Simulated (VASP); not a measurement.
# Cr3Ni (Pm-3m) in VASP: further runs

The runs below take Cr3Ni through relaxation of cell and atoms, with r2SCAN+D4, r2SCAN.

Everything below comes from runs of VASP 6.6.1. Logs are shortened: lines on timing, memory, paths and dates and some standing lists are left out, and cuts for length are marked.

## (1) The cell of the first run

Symmetry: Pm-3m, No. 221, cubic system. The conventional cell has a = 3.569 Å, b = 3.569 Å, c = 3.569 Å, α = 90.00°, β = 90.00°, γ = 90.00°. Within 3.3 Å of Cr (site symmetry 4/mmm) lie 8 Cr at 2.52 Å and 4 Ni at 2.52 Å. Ni (site symmetry m-3m) has 12 Cr at 2.52 Å within 3.3 Å.

## (2) Relaxation of cell and atoms, r2SCAN+D4, collinear spin, ferromagnetic start

Contents of POSCAR:

```
Cr3Ni
1.0
    3.5692710000      0.0000000000      0.0000000000
    0.0000000000      3.5692710000      0.0000000000
    0.0000000000      0.0000000000      3.5692710000
Cr Ni
3 1
Direct
    0.0000000000      0.5000000000      0.5000000000
    0.5000000000      0.5000000000      0.0000000000
    0.5000000000      0.0000000000      0.5000000000
    0.0000000000      0.0000000000      0.0000000000
```

Contents of INCAR.step1:

```
PREC = Accurate
ENCUT = 660
ISMEAR = -1
SIGMA = 0.05
LREAL = F
LASPH = T
NELM = 200
ISPIN = 2
MAGMOM = 3 3 3 1.5
LMAXMIX = 4
GGA = PE
ALGO = Normal
EDIFF = 1E-5
LWAVE = T
LCHARG = F
GGA_COMPAT = F
IBRION = 2
ISIF = 3
EDIFFG = -0.005
NELMIN = 4
NSW = 100
```

Contents of INCAR.step2:

```
PREC = Accurate
ENCUT = 660
EDIFF = 1E-7
ISMEAR = -1
SIGMA = 0.05
LREAL = F
LASPH = T
NELM = 200
ALGO = Normal
ISIF = 3
LWAVE = F
LCHARG = F
ISPIN = 2
MAGMOM = 3 3 3 1.5
LORBIT = 11
LMAXMIX = 4
METAGGA = R2SCAN
LMIXTAU = T
IVDW = 13
VDW_S6 = 1.0
VDW_S8 = 0.6018749
VDW_A1 = 0.51559235
VDW_A2 = 5.77342911
IBRION = 2
NSW = 60
EDIFFG = -0.005
ISTART = 1
GGA_COMPAT = F
NELMIN = 4
```

Contents of KPOINTS:

```
regular mesh
0
Gamma
  6 6 6
```

Potentials or basis: VASP PAW PBE potentials, release 64 (Cr_pv, Ni).

On the command line:

```bash
cat potpaw_PBE.64/Cr_pv/POTCAR potpaw_PBE.64/Ni/POTCAR > POTCAR
cp INCAR.step1 INCAR
mpirun -np 1 vasp_std > vasp.out
cp INCAR.step2 INCAR
mpirun -np 1 vasp_std > vasp.out
```

OUTCAR:

```text
PREC = Accurate
   ENCUT = 660
   EDIFF = 1E-7
   ISMEAR = -1
   LREAL = F
   LASPH = T
   NELM = 200
   ISIF = 3
   ISPIN = 2
   LORBIT = 11
   METAGGA = R2SCAN
   IVDW = 13
   IBRION = 2
   NSW = 60
   EDIFFG = -0.005
   ISTART = 1
   NELMIN = 4

 ion  position               nearest neighbor table
   1  0.000  0.500  0.500-   2 2.52   3 2.52   4 2.52   2 2.52   4 2.52   3 2.52   4 2.52   4 2.52
                             2 2.52   3 2.52   2 2.52   3 2.52
   2  0.500  0.500  0.000-   1 2.52   3 2.52   4 2.52   1 2.52   3 2.52   3 2.52   4 2.52   3 2.52
                             1 2.52   4 2.52   1 2.52   4 2.52
   3  0.500  0.000  0.500-   1 2.52   2 2.52   4 2.52   2 2.52   4 2.52   1 2.52   2 2.52   2 2.52
                             1 2.52   4 2.52   4 2.52   1 2.52
   4  0.000  0.000  0.000-   1 2.52   2 2.52   3 2.52   1 2.52   3 2.52   1 2.52   2 2.52   1 2.52
                             2 2.52   3 2.52   3 2.52   2 2.52

  LATTYP: Found a simple cubic cell.
 ALAT       =     3.5692710000

  Lattice vectors:

 A1 = (   3.5692710000,   0.0000000000,   0.0000000000)
 A2 = (   0.0000000000,   3.5692710000,   0.0000000000)
 A3 = (   0.0000000000,   0.0000000000,   3.5692710000)

Analysis of symmetry for initial positions (statically):
=====================================================================
 Subroutine PRICEL returns:
 Original cell was already a primitive cell.

 Routine SETGRP: Setting up the symmetry group for a
 simple cubic supercell.

 Subroutine GETGRP returns: Found 48 space group operations
 (whereof 48 operations were pure point group operations)
 out of a pool of 48 trial point group operations.

The static configuration has the point symmetry O_h .

Analysis of symmetry for dynamics (positions and initial velocities):
=====================================================================
 Subroutine PRICEL returns:
 Original cell was already a primitive cell.

 Routine SETGRP: Setting up the symmetry group for a
 simple cubic supercell.

 Subroutine GETGRP returns: Found 48 space group operations
 (whereof 48 operations were pure point group operations)
 out of a pool of 48 trial point group operations.

The dynamic configuration has the point symmetry O_h .

Analysis of structural, dynamic, and magnetic symmetry:
=====================================================================
 Subroutine PRICEL returns:
 Original cell was already a primitive cell.

 Routine SETGRP: Setting up the symmetry group for a
 simple cubic supercell.

 Subroutine GETGRP returns: Found 48 space group operations
 (whereof 48 operations were pure point group operations)
 out of a pool of 48 trial point group operations.

The overall configuration has the point symmetry O_h .

 Subroutine INISYM returns: Found 48 space group operations
 (whereof 48 operations are pure point group operations),
 and found     1 'primitive' translations

----------------------------------------------------------------------------------------

                                     Primitive cell

  volume of cell :      45.4714

  direct lattice vectors                    reciprocal lattice vectors
     3.569271000  0.000000000  0.000000000     0.280169256  0.000000000  0.000000000
     0.000000000  3.569271000  0.000000000     0.000000000  0.280169256  0.000000000
     0.000000000  0.000000000  3.569271000     0.000000000  0.000000000  0.280169256

  length of vectors
     3.569271000  3.569271000  3.569271000     0.280169256  0.280169256  0.280169256

  position of ions in fractional coordinates (direct lattice)
     0.000000000  0.500000000  0.500000000
     0.500000000  0.500000000  0.000000000
     0.500000000  0.000000000  0.500000000
     0.000000000  0.000000000  0.000000000

  ion indices of the primitive-cell ions
   primitive index   ion index
                 1           1
                 2           2
                 3           3
                 4           4

----------------------------------------------------------------------------------------

 KPOINTS: regular mesh

Automatic generation of k-mesh.
 Grid dimensions read from file:
 generate k-points for:    6    6    6

 Generating k-lattice:

  Cartesian coordinates                     Fractional coordinates (reciprocal lattice)
     0.046694876  0.000000000  0.000000000     0.166666667  0.000000000  0.000000000
     0.000000000  0.046694876  0.000000000     0.000000000  0.166666667  0.000000000
     0.000000000  0.000000000  0.046694876     0.000000000  0.000000000  0.166666667

  Length of vectors
     0.046694876  0.046694876  0.046694876

  Shift w.r.t. Gamma in fractional coordinates (k-lattice)
     0.000000000  0.000000000  0.000000000

 Subroutine IBZKPT returns following result:
 ===========================================

 Found     20 irreducible k-points:

 Following reciprocal coordinates:
            Coordinates               Weight
  0.000000  0.000000  0.000000      1.000000
  0.166667  0.000000  0.000000      6.000000
  0.333333  0.000000  0.000000      6.000000
  0.500000  0.000000  0.000000      3.000000
  0.166667  0.166667  0.000000     12.000000
  0.333333  0.166667  0.000000     24.000000
[... 12 lines left out ...]
  0.500000  0.500000  0.333333      6.000000
  0.500000  0.500000  0.500000      1.000000
   k-points           NKPTS =     20   k-points in BZ     NKDIM =     20   number of bands    NBANDS=     32
   number of dos      NEDOS =    301   number of ions     NIONS =      4
   total plane-waves  NPLWV =  27000
   dimension x,y,z NGX =    30 NGY =   30 NGZ =   30
   dimension x,y,z NGXF=    60 NGYF=   60 NGZF=   60
   ions per type =               3   1
   NGX,Y,Z   is equivalent  to a cutoff of  13.97, 13.97, 13.97 a.u.
   NGXF,Y,Z  is equivalent  to a cutoff of  27.95, 27.95, 27.95 a.u.
 SYSTEM =  unknown system
   PREC   = accura    normal or accurate (medium, high low for compatibility)
   ISTART =      1    job   : 0-new  1-cont  2-samecut
   ICHARG =      0    charge: 1-file 2-atom 10-const
   ISPIN  =      2    spin polarized calculation?
   LNONCOLLINEAR =      F non collinear calculations
   LSORBIT =      F    spin-orbit coupling
   LASPH  =      T    aspherical Exc in radial PAW
   ENCUT  =  660.0 eV  48.51 Ry    6.96 a.u.   7.48  7.48  7.48*2*pi/ulx,y,z
   NELM   =    200;   NELMIN=  4; NELMDL=  0     # of ELM steps
   EDIFF  = 0.1E-06   stopping-criterion for ELM
   LREAL  =      F    real-space projection
   EDIFFG = -.5E-02   stopping-criterion for IOM
   NSW    =     60    number of steps for IOM
   IBRION =      2    ionic relax: 0-MD 1-quasi-New 2-CG
   NFREE  =      1    steps in history (QN), initial steepest desc. (CG)
   ISIF   =      3    stress and relaxation
   ISYM   =      2    0-nonsym 1-usesym 2-fastsym
   POTIM  = 0.5000    time-step for ionic-motion
   TEBEG  =    0.0;   TEEND  =   0.0 temperature during run
   PSTRESS=    0.0 pullay stress
   NELECT =      46.0000    total number of electrons
   NUPDOWN=      -1.0000    fix difference up-down
   EMIN   =  10.00;   EMAX   =-10.00  energy-range for DOS
   EFERMI =   0.00;   METHOD = LEGACY
   ISMEAR =    -1;   SIGMA  =   0.05  broadening in eV -4-tet -1-fermi 0-gaus
   EFERMI_NEDOS =   21; number of points for ismear=-14 and -15
   IALGO  =     38    algorithm
   IMIX   =      4    mixing-type and parameters
     AMIX     =   0.40;   BMIX     =  1.00
     AMIX_MAG =   1.60;   BMIX_MAG =  1.00
  volume/ion in A,a.u.               =      11.37        76.71
  Fermi-wavevector in a.u.,A,eV,Ry     =   1.643418  3.105609 36.746903  2.700821
  Thomas-Fermi vector in A             =   2.733555
   LORBIT       =     11    0 simple, 1 ext, 2 COOP (PROOUT), +10 PAW based schemes
   METAGGA = R2SCAN    functional components
   LHFCALC =     F    Hartree Fock is set to
   AEXX    =    0.0000 exact exchange contribution
   IVDW    =    13    specifies the selected vdW correction
   LEPSILON=     F    determine dielectric tensor
   LRPA    =     F    only Hartree local field effects (RPA)
 conjugate gradient relaxation of ions
 spin polarized calculation
  energy-cutoff  :      660.00
  volume of cell :       45.47
 maximum number of plane-waves:      1775
 NGX is ok and might be reduce to    30
   NGX = 15   NGY = 15   NGZ = 15

--------------------------------------- Ionic step        1  -------------------------------------------

 number of electron      45.9999978 magnetization       0.0000352

 Free energy of the ion-electron system (eV)
  ---------------------------------------------------
  ext. energy  EPLUGINS =         0.00000000
  ---------------------------------------------------
  free energy    TOTEN  =       -55.61712315 eV

  energy without entropy =      -55.56910346  energy(sigma->0) =      -55.59311331

------------------------ aborting loop because EDIFF is reached ----------------------------------------

  DFT-D4 for vdW energy calculation

  Edisp (eV):   -0.61228

  FORCE on cell =-STRESS in cart. coord.  units (eV):
  Direction    XX          YY          ZZ          XY          YZ          ZX
  --------------------------------------------------------------------------------------
  -------------------------------------------------------------------------------------
  Total      -1.98654    -1.98654    -1.98654     0.00000    -0.00000    -0.00000
  in kB     -69.99532   -69.99532   -69.99532     0.00000    -0.00000    -0.00000
  external pressure =      -70.00 kB  Pullay stress =        0.00 kB
[... 67 lines left out ...]
--------------------------------------- Ionic step        3  -------------------------------------------

 number of electron      45.9999998 magnetization       0.0001048

 number of electron      45.9999998 magnetization      -0.0000776

 Free energy of the ion-electron system (eV)
  ---------------------------------------------------
  ext. energy  EPLUGINS =         0.00000000
  ---------------------------------------------------
  free energy    TOTEN  =       -55.63066625 eV

  energy without entropy =      -55.58378421  energy(sigma->0) =      -55.60722523

 E-fermi :  10.7118     XC(G=0): -15.0429

 val. band max:       10.6969151417   @ k =   0.5000   0.1667   0.1667
 cond. band min:      10.7257433022   @ k =   0.3333   0.3333   0.1667
 fundamental gap:      0.0288281606
 Fermi energy:        10.7118253261

 spin component 1

 k-point     1 :       0.0000    0.0000    0.0000
  band No.  band energies     occupation
      1     -34.0675      1.00000
      2     -34.0675      1.00000
      3     -34.0675      1.00000
      4     -33.6364      1.00000
      5     -33.6364      1.00000
      6     -33.6364      1.00000
[... 689 lines left out ...]
     31      13.5054      0.00000
     32      13.5054      0.00000
 Fermi energy:        10.7118253261

 spin component 2

 k-point     1 :       0.0000    0.0000    0.0000
  band No.  band energies     occupation
      1     -34.0675      1.00000
      2     -34.0675      1.00000
      3     -34.0675      1.00000
      4     -33.6365      1.00000
      5     -33.6365      1.00000
      6     -33.6365      1.00000
[... 724 lines left out ...]
  FREE ENERGIE OF THE ION-ELECTRON SYSTEM (eV)
  ---------------------------------------------------
  free  energy   TOTEN  =       -56.2574337118 eV

  energy  without entropy=      -56.2105516713  energy(sigma->0) =      -56.23399269

 reached required accuracy - stopping structural energy minimisation

 total charge

# of ion       s       p       d       tot
------------------------------------------
    1        0.681   6.394   4.197  11.273
    2        0.681   6.394   4.197  11.273
    3        0.681   6.394   4.197  11.273
    4        0.614   0.711   8.327   9.652
--------------------------------------------------
tot          2.659  19.894  20.918  43.471

 magnetization (x)

# of ion       s       p       d       tot
------------------------------------------
    1        0.000  -0.000  -0.000  -0.000
    2        0.000  -0.000  -0.000  -0.000
    3        0.000  -0.000  -0.000  -0.000
    4       -0.000  -0.000  -0.000  -0.000
--------------------------------------------------
tot          0.000  -0.000  -0.000  -0.000
```

Wall time 8.9 min (1 thread of Intel Xeon 6975P-C (Granite Rapids), shared host); peak memory 0.25 GiB.

What came out:

```yaml
Free_energy: -56.2574 eV
Relaxed_volume: 11.06 Å³/atom
Relaxed_cell: a = 3.537 Å, b = 3.537 Å, c = 3.537 Å, α = 90.00°, β = 90.00°, γ = 90.00°
Space_group_after_relaxing_to_0.1_Å: Pm-3m (No. 221)
Energy_gained_by_relaxing: 7.0 meV/atom
Ionic_steps: 3
Pressure_after_relaxing: -0.1 GPa
Band_gap_on_the_k_mesh: zero (filled and empty bands overlap)
Net_moment: 0.00 μB per cell
Valence_electrons_inside_the_program's_atomic_spheres: Cr 11.27; Ni 9.65
Dispersion_energy_per_atom: -0.157 eV
```

Step by step:
| step | energy change (eV) | largest force (eV/Å) | pressure (GPa) | volume (Å³) |
| --- | --- | --- | --- | --- |
| 1 | 0.0000 | 0.0000 | -7.00 | 45.47 |
| 2 | 0.0495 | 0.0000 | 13.30 | 42.28 |
| 3 | -0.0280 | 0.0000 | -0.06 | 44.24 |

Final structure:
```yaml
crystal:
  lattice:
    - [3.53675, 0.00000, 0.00000]
    - [0.00000, 3.53675, 0.00000]
    - [0.00000, 0.00000, 3.53675]
  atoms:
    - { symbol: Cr, position: [0.00000, 0.50000, 0.50000] }
    - { symbol: Cr, position: [0.50000, 0.50000, 0.00000] }
    - { symbol: Cr, position: [0.50000, 0.00000, 0.50000] }
    - { symbol: Ni, position: [0.00000, 0.00000, 0.00000] }
```

Caveat: the moments typed at the start vanished in this run; the PAW data sets were made with another functional, which shifts forces and pressure a little.

(Continued in part 2 of 2.)

The gap in the log of VASP goes by the Fermi energy; the results here count the filled bands.